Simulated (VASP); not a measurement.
# ZrSe3: energy above the fitted minimum against volume, fitted and tested on a withheld row

System: ZrSe3, 2 Zr and 6 Se in the cell, space group P2_1/m. From the study “A VASP study of ZrSe3 (LDA): structure first, properties next”.

Method: Birch-Murnaghan fit, LDA; plane waves and PAW (VASP 6.6.1). Spin-orbit coupling is left out; it would split some degenerate bands. The k-sampling is coarse for a metal, so the Fermi level, pressures and the shape of the cell carry errors. On so coarse a mesh, imaginary modes of a metal may be numerical noise or a true instability. The bonds form layers, and without a dispersion term the spacing between them, and what depends on it, is unreliable. No search among competing phases was made, and a listed structure need not be the one stable at ambient conditions. All values are for a static lattice at zero temperature.

The table, with one value held back:

```csv
volume (Å³/atom),energy above the fitted minimum (eV/atom)
20.679,0.02761
21.119,?
21.559,0.00302
21.999,0.00000
22.439,0.00236
22.879,0.00957
23.319,0.02111
```

Choose a law, fit it, and give the withheld energy above the fitted minimum (volume = 21.119 Å³/atom).

**Law.** Energy against volume follows the Birch–Murnaghan form, which is a polynomial in the Eulerian strain: third order, a cubic in t = (V/21.999)^(−2/3) − 1. In symbols, E = c0 + c1 t + c2 t² + c3 t³, with energy above the fitted minimum in eV/atom.

**Fit.** Least squares on 6 rows gives c0 = 4.4412e-6, c1 = 0.0173265, c2 = 15.0697 and c3 = 1.98099.

```csv
volume (Å³/atom),t,computed,fit,computed − fit
20.679,0.042115,0.02761,0.027611,-0.000001
21.559,0.01356,0.00302,0.003015,0.000005
21.999,0,0.00000,0.000004,-0.000004
22.439,-0.013116,0.00236,0.002365,-0.000005
22.879,-0.025809,0.00957,0.009562,0.000008
23.319,-0.038103,0.02111,0.021113,-0.000003
```

The slope vanishes at t = -5.75e-4, so the minimum lies at V = 21.999 × (1 + t)^(−3/2) = 22.02 Å³/atom. There B = V d²E/dV² = (4/9)(1 + t)² (d²E/dt²) / V = 97.3 GPa.

**Prediction.** At volume = 21.119 Å³/atom, t = 0.02759, so the law predicts 0.011995 eV/atom. The computed value is 0.01199 eV/atom, within one unit of its last digit of the prediction. The row lies between fitted rows, so this is an interpolation. The miss is of the size of the rounding of the printed values.

Wall times in the study that this comes from, which may hold more runs than are used here (VASP, LDA, ZrSe3, 8 atoms, cutoff 400 eV), all on 4 MPI ranks of AMD EPYC 7R43 (Zen 3), shared host:

| run | k-mesh | runs | wall time |
| --- | --- | --- | --- |
| cell relaxation | 4×5×2 | 2 | 29 s to 10 min each |
| SCF | 4×5×2 | 8 | 18 to 29 s each |
| SCF and bands | 4×5×2 | 1 | 2.4 min |
| SCF and DOS | 6×8×3 | 1 | 1.8 min |
| DFPT phonons | 6×8×4 | 1 | 52 min |

[Lines on the potential files, build, host, timing and source positions are cut from VASP's logs without a mark.]

[Logs are printed without paths, hosts, clocks, repeated set-up lines and the standing remarks that a program may print on its own settings, such as how far it seeks lower states.]

[Hosts, paths, dates, database ids (printed as entryN), source tags and the programs' standing remarks are cut or masked in the printed files.]

[A measured line is paired with the nearest computed mode of its activity, which favours agreement.]

[In band tables of VASP the shares of atoms and orbitals are scaled to a sum of 1 inside the atoms' spheres.]
